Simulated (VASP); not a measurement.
# Zr2Zn (I4/mmm) in VASP: further runs

Aim: see how the results for Zr2Zn move with the level of theory and the settings. Levels: PBEsol, PBEsol+D4. Tasks: single point.

Everything below comes from runs of VASP 6.6.1. Logs are shortened: lines on timing, memory, paths and dates and some standing lists are left out, and cuts for length are marked.

## (1) The cell of the first run

The structure is tetragonal, space group I4/mmm (No. 139). Conventional cell: a = 3.287 Å, b = 3.287 Å, c = 11.340 Å, α = 90.00°, β = 90.00°, γ = 90.00°. Within 3.9 Å of Zr (site symmetry 4mm) lie 5 Zn at 2.92 to 3.90 Å and 9 Zr at 3.15 to 3.54 Å. Within 3.9 Å of Zn (site symmetry 4/mmm) lie 10 Zr at 2.92 to 3.90 Å and 4 Zn at 3.29 Å.

## (2) Single point, PBEsol (20.42 Å³/atom)

Input file INCAR:

```
PREC = Accurate
ENCUT = 520
EDIFF = 1E-6
ISMEAR = -1
SIGMA = 0.05
LREAL = False
LASPH = True
NELM = 100
ALGO = Normal
ISIF = 2
LWAVE = False
LCHARG = False
GGA = PS
NBANDS = 25
```

Input file KPOINTS:

```
Automatic mesh
0
Gamma
  15 15 15
```

Input file POSCAR:

```
Zr2Zn
1.0
   -1.6436504600      1.6436504600      5.6697540000
    1.6436504600     -1.6436504600      5.6697540000
    1.6436504600      1.6436504600     -5.6697540000
Zr Zn
2 1
Direct
    0.6561378700      0.6561378700      0.0000000000
    0.3438621300      0.3438621300      0.0000000000
    0.0000000000      0.0000000000      0.0000000000
```

Potentials or basis: VASP PAW PBE potentials, release 64 (Zr_sv, Zn).

Run with:

```sh
$ cat potpaw_PBE.64/Zr_sv/POTCAR potpaw_PBE.64/Zn/POTCAR > POTCAR
$ mpirun -np 1 vasp_std > vasp.out
```

OUTCAR:

```text
PREC = Accurate
   ENCUT = 520
   EDIFF = 1E-6
   ISMEAR = -1
   LREAL = False
   LASPH = True
   NELM = 100
   ISIF = 2
   GGA = PS

 ion  position               nearest neighbor table
   1  0.656  0.656  0.000-   3 2.92   3 2.92   3 2.92   3 2.92   2 3.15   2 3.15   2 3.15   2 3.15
                             2 3.54
   2  0.344  0.344  0.000-   3 2.92   3 2.92   3 2.92   3 2.92   1 3.15   1 3.15   1 3.15   1 3.15
                             1 3.54
   3  0.000  0.000  0.000-   1 2.92   1 2.92   1 2.92   2 2.92   1 2.92   2 2.92   2 2.92   2 2.92

  LATTYP: Found a body centered tetragonal cell.
 ALAT       =     3.2873009200
 C/A-ratio  =     3.4494888895

  Lattice vectors:

 A1 = (  -1.6436504600,   1.6436504600,   5.6697540000)
 A2 = (   1.6436504600,  -1.6436504600,   5.6697540000)
 A3 = (   1.6436504600,   1.6436504600,  -5.6697540000)

Analysis of symmetry for initial positions (statically):
=====================================================================
 Subroutine PRICEL returns:
 Original cell was already a primitive cell.

 Routine SETGRP: Setting up the symmetry group for a
 body centered tetragonal supercell.

 Subroutine GETGRP returns: Found 16 space group operations
 (whereof 16 operations were pure point group operations)
 out of a pool of 16 trial point group operations.

The static configuration has the point symmetry D_4h.

Analysis of symmetry for dynamics (positions and initial velocities):
=====================================================================
 Subroutine PRICEL returns:
 Original cell was already a primitive cell.

 Routine SETGRP: Setting up the symmetry group for a
 body centered tetragonal supercell.

 Subroutine GETGRP returns: Found 16 space group operations
 (whereof 16 operations were pure point group operations)
 out of a pool of 16 trial point group operations.

The dynamic configuration has the point symmetry D_4h.

 Subroutine INISYM returns: Found 16 space group operations
 (whereof 16 operations are pure point group operations),
 and found     1 'primitive' translations

----------------------------------------------------------------------------------------

                                     Primitive cell

  volume of cell :      61.2693

[... 84 lines left out ...]
   ISPIN  =      1    spin polarized calculation?
   LNONCOLLINEAR =      F non collinear calculations
   LSORBIT =      F    spin-orbit coupling
   LASPH  =      T    aspherical Exc in radial PAW
   ENCUT  =  520.0 eV  38.22 Ry    6.18 a.u.  11.39 11.39 11.39*2*pi/ulx,y,z
   NELM   =    100;   NELMIN=  2; NELMDL= -5     # of ELM steps
   EDIFF  = 0.1E-05   stopping-criterion for ELM
   LREAL  =      F    real-space projection
   EDIFFG = 0.1E-04   stopping-criterion for IOM
   NSW    =      0    number of steps for IOM
   IBRION =     -1    ionic relax: 0-MD 1-quasi-New 2-CG
   NFREE  =      0    steps in history (QN), initial steepest desc. (CG)
   ISIF   =      2    stress and relaxation
   ISYM   =      2    0-nonsym 1-usesym 2-fastsym
   POTIM  = 0.5000    time-step for ionic-motion
   TEBEG  =    0.0;   TEEND  =   0.0 temperature during run
   PSTRESS=    0.0 pullay stress
   NELECT =      36.0000    total number of electrons
   NUPDOWN=      -1.0000    fix difference up-down
   EMIN   =  10.00;   EMAX   =-10.00  energy-range for DOS
   EFERMI =   0.00;   METHOD = LEGACY
   ISMEAR =    -1;   SIGMA  =   0.05  broadening in eV -4-tet -1-fermi 0-gaus
   EFERMI_NEDOS =   21; number of points for ismear=-14 and -15
   IALGO  =     38    algorithm
   IMIX   =      4    mixing-type and parameters
     AMIX     =   0.40;   BMIX     =  1.00
     AMIX_MAG =   1.60;   BMIX_MAG =  1.00
  volume/ion in A,a.u.               =      20.42       137.82
  Fermi-wavevector in a.u.,A,eV,Ry     =   1.371180  2.591155 25.580802  1.880136
  Thomas-Fermi vector in A             =   2.496900
   LORBIT       =      0    0 simple, 1 ext, 2 COOP (PROOUT), +10 PAW based schemes
   GGA     = PS    functional components
   LHFCALC =     F    Hartree Fock is set to
   AEXX    =    0.0000 exact exchange contribution
   IVDW    =     0    specifies the selected vdW correction
   LEPSILON=     F    determine dielectric tensor
   LRPA    =     F    only Hartree local field effects (RPA)
 non-spin polarized calculation
  energy-cutoff  :      520.00
  volume of cell :       61.27
 maximum number of plane-waves:      1675
 NGX is ok and might be reduce to    48
   NGX = 23   NGY = 23   NGZ = 23

 number of electron      36.0000004 magnetization

 Free energy of the ion-electron system (eV)
  ---------------------------------------------------
  ext. energy  EPLUGINS =         0.00000000
  ---------------------------------------------------
  free energy    TOTEN  =       -20.26912276 eV

  energy without entropy =      -20.24095841  energy(sigma->0) =      -20.25504058

 E-fermi :   7.3416     XC(G=0): -11.3736

 val. band max:        7.3411398040   @ k =  -0.0667  -0.4667   0.0667
 cond. band min:       7.3417808414   @ k =  -0.2667  -0.4000   0.2000
 fundamental gap:      0.0006410375
 Fermi energy:         7.3416116284

 k-point     1 :       0.0000    0.0000    0.0000
  band No.  band energies     occupation
      1     -41.4469      2.00000
      2     -41.3277      2.00000
      3     -19.7566      2.00000
      4     -19.3430      2.00000
      5     -19.3430      2.00000
      6     -19.1864      2.00000
[... 661 lines left out ...]
     24      10.4376      0.00000
     25      11.7272      0.00000

 [... further k-points ...]

------------------------ aborting loop because EDIFF is reached ----------------------------------------

  FORCE on cell =-STRESS in cart. coord.  units (eV):
  Direction    XX          YY          ZZ          XY          YZ          ZX
  --------------------------------------------------------------------------------------
  -------------------------------------------------------------------------------------
  Total       -1.3627273     -1.3627273     -1.3838351      0.0000000      0.0000000      0.0000000
  in kB      -35.6349711    -35.6349711    -36.1869326      0.0000000      0.0000000      0.0000000
  external PRESSURE =     -35.8189582 kB  Pullay stress =       0.0000000 kB

 VOLUME and BASIS-vectors are now :
 -----------------------------------------------------------------------------
  energy-cutoff  :      520.00
  volume of cell :       61.27
      direct lattice vectors                 reciprocal lattice vectors
    -1.643650460  1.643650460  5.669754000     0.000000000  0.304200931  0.088187248
     1.643650460 -1.643650460  5.669754000     0.304200931  0.000000000  0.088187248
     1.643650460  1.643650460 -5.669754000     0.304200931  0.304200931  0.000000000

 POSITION                                       TOTAL-FORCE (eV/Angst)
 -----------------------------------------------------------------------------------
      0.00000      0.00000      7.44028        -0.000000     -0.000000      0.045923
      0.00000      0.00000      3.89923         0.000000      0.000000     -0.045923
      0.00000      0.00000      0.00000         0.000000      0.000000     -0.000000
 -----------------------------------------------------------------------------------
    total drift:                               -0.000000     -0.000000     -0.000000

  FREE ENERGIE OF THE ION-ELECTRON SYSTEM (eV)
  ---------------------------------------------------
  free  energy   TOTEN  =       -20.2691227575 eV

  energy  without entropy=      -20.2409584124  energy(sigma->0) =      -20.25504058
```

Run time: 9.7 min. Hardware: 1 thread of AMD EPYC 9R45 (Zen 5), shared host; peak memory 0.59 GiB.

What came out:

* Free energy: -20.2691 eV
* Pressure: -3.6 GPa
* Largest force: 0.046 eV/Å
* Band gap on the k mesh: zero (bands 18 and 19 overlap by 0.87 eV)

Forces on the atoms (eV/Å):
```
Zr   0.000  0.000  0.046
Zr   0.000  0.000 -0.046
Zn   0.000  0.000  0.000
```

Caveat: the cell stands under tension; the PAW data sets were made with another functional, which shifts forces and pressure a little.

## (3) Single point, PBEsol+D4

Input file INCAR:

```
SYSTEM = Zr2Zn
PREC = Accurate ; ENCUT = 520
EDIFF = 1E-7 ; ISMEAR = -1
SIGMA = 0.05 ; LREAL = .FALSE.
LASPH = .TRUE. ; NELM = 80
ALGO = Normal ; ISIF = 2
LWAVE = .FALSE. ; LCHARG = .FALSE.
GGA = PS ; IVDW = 13
NBANDS = 25
```

Input file KPOINTS:

```
Automatic mesh
0
G
  15 15 15
  0 0 0
```

POSCAR is that of step 2.

Potentials or basis: VASP PAW PBE potentials, release 64 (Zr_sv, Zn).

Run with:

```sh
$ cat potpaw_PBE.64/Zr_sv/POTCAR potpaw_PBE.64/Zn/POTCAR > POTCAR
$ mpirun -np 1 vasp_std > vasp.out
```

Run time: 10 min. Hardware: 1 thread of AMD EPYC 9R45 (Zen 5), shared host; peak memory 0.59 GiB.

It converged, with:

```
Free energy                : -20.6794 eV
Pressure                   : -4.6 GPa
Largest force              : 0.048 eV/Å
Band gap on the k mesh     : zero (bands 18 and 19 overlap by 0.87 eV)
Dispersion energy per atom : -0.137 eV
```

Forces in eV/Å, atoms in the order of the input:
```
Zr   0.000  0.000  0.048
Zr   0.000  0.000 -0.048
Zn   0.000  0.000  0.000
```

Levels at points of the mesh, in eV from the Fermi level:
```csv
k point,band 14,band 15,band 16,band 17,band 18,band 19,band 20,band 21,band 22,band 23
"(0.00, 0.00, 0.00)",-6.94,-3.26,-1.65,-1.29,0.09,1.70,1.70,1.97,2.30,2.30
```

Caveat: the cell stands under tension; the PAW data sets were made with another functional, which shifts forces and pressure a little.
